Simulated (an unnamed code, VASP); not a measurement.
## Cross-check of SnAs between VASP and the unnamed code

Aim: how closely do two programs agree when they are given the same cell, functional and k mesh? The cell is taken from a series of VASP runs on this material, whose earlier steps may have relaxed, scaled or displaced it; both programs get it as it stands.

Program: the unnamed code. Level of theory: plane waves, with VASP 6.6.1 beside it; relaxation of cell and atoms at LDA. Results are calculated unless marked as measured.

**1. Set-up**

It takes space group Fm-3m (No. 225, cubic). The conventional cell has a = 5.674 Å, b = 5.674 Å, c = 5.674 Å, α = 90.00°, β = 90.00°, γ = 90.00°. Sn has 6 As at 2.84 Å nearest. Nearest to As lie 6 Sn at 2.84 Å. Farther neighbours are not listed.

Structure file:

```cif
data_structure
_symmetry_space_group_name_H-M 'P 1'
_symmetry_Int_Tables_number 1
_cell_length_a 4.0124
_cell_length_b 4.0124
_cell_length_c 4.0124
_cell_angle_alpha 60.000
_cell_angle_beta 60.000
_cell_angle_gamma 60.000
_cell_volume 45.68
loop_
_atom_site_label
_atom_site_type_symbol
_atom_site_fract_x
_atom_site_fract_y
_atom_site_fract_z
_atom_site_occupancy
Sn1 Sn 0.50000 0.50000 0.50000 1
As2 As 0.00000 0.00000 0.00000 1
```

**2. VASP: relaxation of cell and atoms, LDA**

The relaxed volume is the usual yardstick between codes: its relative difference is about their pressure difference at one cell divided by the bulk modulus.

Lines of VASP's logs that name or quote its potential files are left out.

Input file INCAR:

```
SYSTEM = SnAs
PREC = Accurate
ENCUT = 450
EDIFF = 1E-06
NELM = 100
ISMEAR = 1
SIGMA = 0.15
LREAL = .FALSE.
ALGO = Normal
GGA = CA
NBANDS = 15
LORBIT = 11
LWAVE = .FALSE.
LCHARG = .FALSE.
KPAR = 4
IBRION = 2
NSW = 50
ISIF = 3
EDIFFG = -0.004
```

Input file POSCAR:

```
SnAs
1.0
    0.0000000000      2.8372203917      2.8372203917
    2.8372203917      0.0000000000      2.8372203917
    2.8372203917      2.8372203917      0.0000000000
Sn As
1 1
Direct
    0.5000000000      0.5000000000      0.5000000000
    0.0000000000      0.0000000000      0.0000000000
```

Input file KPOINTS:

```
Automatic mesh
0
Gamma
14 14 14
0 0 0
```

PAW data sets: Sn_d and As (LDA family, release 64).

On the command line:

```bash
$ mpirun -np 4 vasp_std
```

Numbers of over 12 decimals in the logs are rounded to 6 here.

What it wrote:

```text
[banner, memory and clock lines left out]
running    4 mpi-ranks, on    1 nodes
 distrk:  each k-point on    1 cores,    4 groups
 distr:  one band on    1 cores,    1 groups

 POSCAR found type information on POSCAR SnAs
 POSCAR found :  2 types and       2 ions
 LDA part: xc-table for (Slater(with rela. corr.)+CA(PZ))
 , standard interpolation
 POSCAR, INCAR and KPOINTS ok, starting setup
 FFT: planning ... GRIDC
 FFT: planning ... GRID_SOFT
 FFT: planning ... GRID
 WAVECAR not read
 entering main loop
       N       E                     dE             d eps       ncg     rms          rms(c)
DAV:   1     0.103142614243E+03    0.10314E+03   -0.89694E+03  3190   0.149E+03
DAV:   2    -0.220163746665E+01   -0.10534E+03   -0.10290E+03  3372   0.346E+02
DAV:   3    -0.100243000194E+02   -0.78227E+01   -0.77520E+01  4002   0.815E+01
DAV:   4    -0.101871090261E+02   -0.16281E+00   -0.16276E+00  3575   0.131E+01
DAV:   5    -0.101917965116E+02   -0.46875E-02   -0.46874E-02  4260   0.217E+00    0.295E+00
DAV:   6    -0.100820569970E+02    0.10974E+00   -0.19496E-01  4809   0.445E+00    0.175E+00
DAV:   7    -0.100702110752E+02    0.11846E-01   -0.46794E-02  4186   0.155E+00    0.561E-01
DAV:   8    -0.100684742929E+02    0.17368E-02   -0.42788E-03  3967   0.743E-01    0.729E-02
DAV:   9    -0.100684191914E+02    0.55101E-04   -0.36899E-04  4169   0.218E-01    0.634E-02
DAV:  10    -0.100684199918E+02   -0.80041E-06   -0.28270E-05  3764   0.384E-02    0.331E-02
DAV:  11    -0.100684186016E+02    0.13901E-05   -0.66289E-06  4403   0.242E-02    0.854E-03
DAV:  12    -0.100684186307E+02   -0.29090E-07   -0.11330E-06  2242   0.136E-02
   1 F= -.10068419E+02 E0= -.10068785E+02  d E =-.100684E+02
 curvature:   0.00 expect dE= 0.000E+00 dE for cont linesearch  0.000E+00
 trial: gam= 0.00000 g(F)=  0.183E-65 g(S)=  0.260E-05 ort = 0.000E+00 (trialstep = 0.100E+01)
 search vector abs. value=  0.260E-05
 reached required accuracy - stopping structural energy minimisation
```

OUTCAR, selected parts (step 2):

```text
ion  position               nearest neighbor table
   1  0.500  0.500  0.500-   2 2.84   2 2.84   2 2.84   2 2.84   2 2.84   2 2.84
   2  0.000  0.000  0.000-   1 2.84   1 2.84   1 2.84   1 2.84   1 2.84   1 2.84

  LATTYP: Found a face centered cubic cell.
 ALAT       =     5.6744407834

 Subroutine GETGRP returns: Found 48 space group operations
 (whereof 48 operations were pure point group operations)

The static configuration has the point symmetry O_h .

 Found    104 irreducible k-points:

   k-points           NKPTS =    104   k-points in BZ     NKDIM =    104   number of bands    NBANDS=     15

   dimension x,y,z NGX =    28 NGY =   28 NGZ =   28
   dimension x,y,z NGXF=    56 NGYF=   56 NGZF=   56

   ENCUT  =  450.0 eV  33.07 Ry    5.75 a.u.   6.94  6.94  6.94*2*pi/ulx,y,z

   NELECT =      19.0000    total number of electrons

 k-points in reciprocal lattice and weights: Automatic mesh
   0.00000000  0.00000000  0.00000000       0.000
   0.07142857  0.00000000  0.00000000       0.003
   0.14285714  0.00000000  0.00000000       0.003
   0.21428571  0.00000000  0.00000000       0.003
   0.28571429  0.00000000  0.00000000       0.003
   0.35714286  0.00000000  0.00000000       0.003
   0.42857143  0.00000000  0.00000000       0.003
   0.50000000  0.00000000  0.00000000       0.001
   0.07142857  0.07142857  0.00000000       0.002
[...]
-0.28571429  0.42857143  0.21428571       0.009
  -0.28571429  0.50000000  0.21428571       0.004

 average (electrostatic) potential at core
       1 -99.6003       2 -50.7401

 E-fermi :   7.1879

 k-point     1 :       0.0000    0.0000    0.0000
  band No.  band energies     occupation
    ...
      6      -6.1726      2.00000
      7       4.6193      2.00000
      8       6.0956      2.00000
      9       6.0956      2.00000
     10       6.0956      2.00000
     11      12.7438      0.00000
     12      12.7438      0.00000
     13      12.7438      0.00000
     14      13.3052      0.00000
     15      13.3052      0.00000

 k-point     2 :       0.0714    0.0000    0.0000
  band No.  band energies     occupation
    ...
      6      -6.1097      2.00000
      7       4.0129      2.00000
      8       6.1026      2.00000
      9       6.1026      2.00000
     10       6.5797      2.00000
     11      12.3033      0.00000
     12      12.3199      0.00000
     13      12.3199      0.00000
     14      13.3195      0.00000
     15      13.4721      0.00000

 k-point     3 :       0.1429    0.0000    0.0000
  band No.  band energies     occupation
    ...
      5     -14.2394      2.00000
      6      -5.9225      2.00000
      7       2.9475      2.00000
      8       6.1282      2.00000
      9       6.1282      2.00000
     10       7.2645      0.24812
     11      11.4976      0.00000
     12      11.4976      0.00000
     13      11.6009      0.00000
     14      13.3124      0.00000
    ...

  Total       -0.0059976     -0.0059976     -0.0059976     -0.0000000      0.0000000     -0.0000000
  in kB       -0.2103669     -0.2103669     -0.2103669     -0.0000000      0.0000000     -0.0000000
  external PRESSURE =      -0.2103669 kB  Pullay stress =       0.0000000 kB

  energy-cutoff  :      450.00
  volume of cell :       45.68
      direct lattice vectors                 reciprocal lattice vectors
     0.000000000  2.837220392  2.837220392    -0.176228819  0.176228819  0.176228819
     2.837220392  0.000000000  2.837220392     0.176228819 -0.176228819  0.176228819
     2.837220392  2.837220392  0.000000000     0.176228819  0.176228819 -0.176228819

 POSITION                                       TOTAL-FORCE (eV/Angst)
 -----------------------------------------------------------------------------------
      2.83722      2.83722      2.83722         0.000000      0.000000      0.000000
      0.00000      0.00000      0.00000        -0.000000     -0.000000      0.000000
 -----------------------------------------------------------------------------------
    total drift:                                0.000000      0.000000      0.000000

  FREE ENERGIE OF THE ION-ELECTRON SYSTEM (eV)
  ---------------------------------------------------
  free  energy   TOTEN  =       -10.0684186307 eV

  energy  without entropy=      -10.0695180234  energy(sigma->0) =      -10.06878509

 reached required accuracy - stopping structural energy minimisation

 total charge
# of ion       s       p       d       tot
------------------------------------------
    1        1.240   0.981  10.017  12.238
    2        1.273   1.462   0.036   2.770
--------------------------------------------------
tot          2.512   2.443  10.053  15.008

[... 3 further parts left out ...]
```

This run has no spin polarisation. Its electron count is odd, so without a moment it is a metal by construction.

**3. The unnamed code: relaxation of cell and atoms, LDA**

The unnamed code runs on its default PAW (the set named soft_2) files.

The same cell, functional (in two slightly different forms), mesh and smearing now go to the unnamed code, which takes its cutoff from its data sets.

Input file input.yaml:

```yaml
crystal:
  lattice:
    - [0.0, 2.8372203917, 2.8372203917]
    - [2.8372203917, 0.0, 2.8372203917]
    - [2.8372203917, 2.8372203917, 0.0]
  atoms:
    - { symbol: Sn, position: [0.5, 0.5, 0.5] }
    - { symbol: As, position: [0.0, 0.0, 0.0] }
hamiltonian:
  xc: lda
  pseudopotentials: { kind: paw }
kpoints:
  mp_grid: { grid: [14, 14, 14] }
scf:
  occupations: { method: methfessel_paxton, width: 0.15 }
relax:
  f_tol: 0.01
  max_steps: 60
  cell: { stress_tol: 0.05 }
output:
  forces: true
  stress: true
  write_density: true
  write_potential: true
  elf: true
  volumetric_format: npy
```

On the command line:

```bash
$ dft run input.yaml --threads 4 --pin off --max-ram 9216MiB --backend cpu --events-out ev --progress --plain --runs-dir out
```

What it wrote:

```text
Engine: dft, aarch64-unknown-linux-gnu
Pseudopotentials: kind: paw
Pseudopotential: Sn, paw, valence charge 14, recommended cutoff 420 eV (normal), Sn.paw
Pseudopotential: As, paw, valence charge 15, recommended cutoff 420 eV (normal), As.paw
Functional definition: SPW92
  exchange = slater_x
  correlation = pw_c
Crystal: 2 atoms, lattice volume = 45.678 Å³
Basis set: ecut = 420 eV, 893 PW (Γ)
Bands: 19, of which v1, the nominal top of the filled ones, is band 15 counted from 1 (14 counted from 0)
Symmetry: 48 space group operations
Space group: Fm-3m (ITA 225), of the structure as read, at distance tolerance 3.6e-5 Å
k-points: 104 of 2744
Non-local potential: Sn, projectors of the file, l = 0: 2, l = 1: 2, l = 2: 2, l = 3: 2
Non-local potential: As, projectors of the file, l = 0: 2, l = 1: 2, l = 2: 3, l = 3: 1
PAW form: soft (Blöchl's): semilocal exchange-correlation on the pseudo side does not see the compensation charge
PAW frozen core: Sn, regenerated for the run's functional, and the local potential with it (the file was generated under x = pbe(κ = 0.804, μ = 0.219515), c = pbe(β = 0.066725))
PAW frozen core: As, regenerated for the run's functional, and the local potential with it (the file was generated under x = pbe(κ = 0.804, μ = 0.219515), c = pbe(β = 0.066725))
PAW one-centre angular grid: Sn, 590 points (default); XC on 64 Gauss nodes
PAW one-centre angular grid: As, 590 points (default); XC on 64 Gauss nodes
Initial density: superposition of atomic densities (neutral atoms: chi_scale 0, normalization atom), corrected by the library's trained network
Initial wavefunctions: pseudopotential atomic-orbital guess
Functional: x = slater, c = lda
SCF iter   1: F=—  HF=-10653.395404 eV  |F-HF|=—  |Δ(HF+E_count)|=         —  Δρ=6.01e-3  dr2=8.49e-3  ethr=1.77e-3  ⟨swp⟩=5.2  Hψ=9207  notcnv=0
preconditioner: auto → Kerker (q_TF=auto, 2.529 Å⁻¹)  [metal: Δε(μ)=0.066 eV  Ē_g=18.406 eV  σ=0.150 eV  W_gap=0.36  n_scr=14 (ndim 8)  ℏωp=23.9 eV  f_vac=0.000  D(μ)=0.33/eV (n_scr^D=0)]
SCF iter   2: F=—  HF=-10653.391239 eV  |F-HF|=—  |Δ(HF+E_count)|=   4.16e-3  S|Δr|=    0.00e0  Δρ=3.42e-3  dr2=3.04e-3  ethr=2.93e-5  ⟨swp⟩=1.5  Hψ=3125  notcnv=0
SCF iter   3: F=—  HF=-10653.390277 eV  |F-HF|=—  |Δ(HF+E_count)|=   9.62e-4  S|Δr|=    0.00e0  Δρ=6.17e-4  dr2=2.46e-4  ethr=1.05e-5  ⟨swp⟩=2.0  Hψ=2477  notcnv=0
SCF iter   4: F=—  HF=-10653.390192 eV  |F-HF|=—  |Δ(HF+E_count)|=   8.52e-5  S|Δr|=    0.00e0  Δρ=2.42e-4  dr2=3.04e-5  ethr=8.48e-7  ⟨swp⟩=2.0  Hψ=3457  notcnv=0
SCF iter   5: F=—  HF=-10653.390177 eV  |F-HF|=—  |Δ(HF+E_count)|=   1.43e-5  S|Δr|=    0.00e0  Δρ=5.50e-5  dr2=1.71e-6  ethr=1.05e-7  ⟨swp⟩=2.0  Hψ=3452  notcnv=0
SCF iter   6: F=—  HF=-10653.390176 eV  |F-HF|=—  |Δ(HF+E_count)|=   1.05e-6  S|Δr|=    0.00e0  Δρ=3.25e-5  dr2=4.74e-7  ethr=5.91e-9  ⟨swp⟩=2.0  Hψ=3306  notcnv=0
SCF iter   7: F=-10653.390176 eV  HF=-10653.390176 eV  |F-HF|=8.78e-9  |Δ(HF+E_count)|=   2.76e-7  S|Δr|=    0.00e0  Δρ=7.16e-6  dr2=1.95e-8  ethr=3.45e-10  ⟨swp⟩=6.2  Hψ=11860  notcnv=0
SCF 1 converged in 7 iterations: F = -10653.390176 eV  dr2 = 1.95e-8
  greatest PAW one-centre occupation: 0.999 electrons in one spin orbital (limit 2), on the As atom at site 1 (counted from 0), in its partial waves of l = 2
relax step   1: F+E_penalty+E_count = -10653.39017602 eV  Δ(F+E_penalty+E_count) = +0.000e0 eV  max|allowed force component| = 2.107e-29 eV/Å  Δτ_max = 0.0000 Å  P = -0.214 GPa  Ω = 45.678 Å³  (7 SCF iters, dr2 threshold 1.00e-7 eV, accepted)
[...]
relax step   2: F+E_penalty+E_count = -10653.39023884 eV  Δ(F+E_penalty+E_count) = -6.282e-5 eV  max|allowed force component| = 2.761e-30 eV/Å  Δτ_max = 0.0000 Å  P = +0.218 GPa  Ω = 45.422 Å³  energy of the carried Pulay correction = +6.450e-5 eV  (5 SCF iters, dr2 threshold 1.15e-7 eV, rejected (line search))
[...]
relax step   3: F+E_penalty+E_count = -10653.39029356 eV  Δ(F+E_penalty+E_count) = -1.175e-4 eV  max|allowed force component| = 7.593e-30 eV/Å  Δτ_max = 0.0000 Å  P = -0.001 GPa  Ω = 45.551 Å³  energy of the carried Pulay correction = +3.197e-5 eV  (7 SCF iters, accepted)
[...]
relax step   4: F+E_penalty+E_count = -10653.39026371 eV  Δ(F+E_penalty+E_count) = +2.985e-5 eV  max|allowed force component| = 1.210e-29 eV/Å  Δτ_max = 0.0000 Å  P = -0.001 GPa  Ω = 45.551 Å³  stress off target by 9.98e-4 GPa  SCF on the basis re-selected at this cell (its energy is not comparable with the rows above)  (4 SCF iters)
basis re-selected at this cell: Δ(F+E_penalty+E_count) = +2.985e-5 eV, ΔP = +0.000 GPa vs the last step (what re-selecting the basis moved, of the pressure what is left beyond the Pulay correction that the steps carried, after the strain that the cell walked since its last selection, with what the two solves' SCF thresholds leave and, on support functions, any second-order correction that the steps lacked; it is no m [...]
SCF converged after 4 iterations
Stability not checked: this state was not tested for a lower state beside it, because cold or Methfessel-Paxton smearing, or corrected tetrahedra, fill the levels in a way that the test cannot read (fill_not_monotonic; see scf.lower_state_search)
Free energy (F): -10653.390264 eV
Harris-Foulkes:  -10653.390264 eV  (|F-HF|=3.64e-12)
Internal energy: -10653.391387 eV  (E = F + TS)
E sigma→0 (E₀):  -10653.390544 eV
Entropy (-TS):   0.001123 eV (0.561 meV/atom)
Fermi energy:    11.179838 eV
--- Per-component energies (eV) ---
  E_band       = -295.303138
  E_kinetic    = 292.721130
  E_local      = -2443.241216  (includes V_loc(G=0)·N_el)
  E_nonlocal   = -693.274309
  E_hartree    = 1427.939445
  E_xc         = -458.990223
  E_vxc        = -179.480158  (∫ρ·V_xc dr)
  E_paw        = -5748.404278  (= ΣΔE_a)
  E_vpaw       = -127.907635  (= ΣTr[D̂ρ^β])
  E_aug_tail   = 0.000007  (compensation charges beyond the density's cutoff)
  E_ewald      = -3032.642071
  E_core_change = 2.500128  (= ΣΔE_core)
  E_smearing   = 0.001123  (= −TS)
  E_closure    = 0.000000  (closes the sum)
  Σ components = -10653.390264   (vs F -10653.390264, Δ=0.00e0)
--- Forces (eV/Å), atoms counted from 1 ---
  atom   1  Sn     0.00000000    -0.00000000     0.00000000
  atom   2  As     0.00000000     0.00000000     0.00000000
  max |Σ_I F_I| component: 3.81e-29 eV/Å
--- Stress (GPa, compression-positive) ---
       -0.000998       0.000000       0.000000
        0.000000      -0.000998      -0.000000
        0.000000       0.000000      -0.000998
  P = ⅓ Tr σ = -0.0010 GPa (-0.010 kbar)
--- Band table (eV; the first three rows and the last of 104) ---
  k-point 0: bands = [... 11 lower, 8.5736, 10.0916, 10.0916, 10.0916, 16.7543, 16.7543, 16.7543, 17.3309]
  k-point 1: bands = [... 11 lower, 7.9757, 10.0986, 10.0986, 10.5675, 16.3137, 16.3315, 16.3315, 17.3402]
  k-point 2: bands = [... 11 lower, 6.9147, 10.1244, 10.1244, 11.2486, 15.5087, 15.5087, 15.6064, 17.3301]
  k-point 103: bands = [... 11 lower, 4.0493, 5.9969, 6.5315, 11.6365, 13.9654, 16.5449, 17.9875, 19.8518]
--- Relaxed structure (3 steps of the walk, 2 accepted, 1 SCFs on fresh bases) ---
  F+E_penalty+E_count = -10653.39026371 eV   max|allowed force component| = 1.210e-29 eV/Å   (the final SCF, on the basis selected at the relaxed cell)
  cell:  # Å, volume = 45.5511 Å³
    - [0, 2.834585, 2.834585]
    - [2.834585, 0, 2.834585]
    - [2.834585, 2.834585, 0]
  atoms:
    - { symbol: Sn, position: [0.5, 0.5, 0.5] }
    - { symbol: As, position: [0, 0, 0] }
```

Elapsed: 8.3 s, on 4 threads of Arm Neoverse N1, shared host; peak memory 0.41 GiB; 31 s of CPU time.

**4. Side by side**

Known differences besides the potentials themselves: the two LDA forms differ slightly; both relaxations stop at a tolerance, which leaves soft axes loose, and VASP keeps its plane-wave basis; the data sets hold 29 valence electrons in the unnamed code (default PAW (the set named soft_2) files) and 19 in VASP; the cutoff is 420 eV in the unnamed code and 450 eV in VASP; VASP's log shows a relativistic correction to its local exchange, the unnamed code's none; the unnamed code adds a Pulay correction to the stress that steers its cell, VASP none. Total energies have different zeros and are not compared.

Compared:

```csv
quantity,unnamed code,VASP,difference
volume (Å³),45.55,45.68,-0.28 %
"edge a after relaxation, in the typed setting (Å)",4.009,4.012,-0.09 %
```

The walks stopped with 0.00 GPa left in the unnamed code and -0.02 GPa in VASP; each walk ends within a tolerance, so the volume difference is uncertain by about these residues over the bulk modulus, most in soft cells.

**5. Outcome**

| Quantity | Value |
| --- | --- |
| difference in volume (relaxation of cell and atoms, LDA) | -0.28 % |

**Reading.** The difference in volume is -0.28 % (relaxation of cell and atoms, LDA), within the 1.2 % picked in this series as the mark of a large difference, as far as the stopping tolerances let one tell. Such differences can come from data sets, numerical settings and the points named under the comparisons, not from the functional's error against experiment.

[Lines on the potential files, build, host, timing and source positions are cut from VASP's logs without a mark.]

[Logs are printed without paths, hosts, clocks, repeated set-up lines and the standing remarks that a program may print on its own settings, such as how far it seeks lower states.]

[Hosts, paths, dates, database ids (printed as entryN), source tags and the programs' standing remarks are cut or masked in the printed files.]
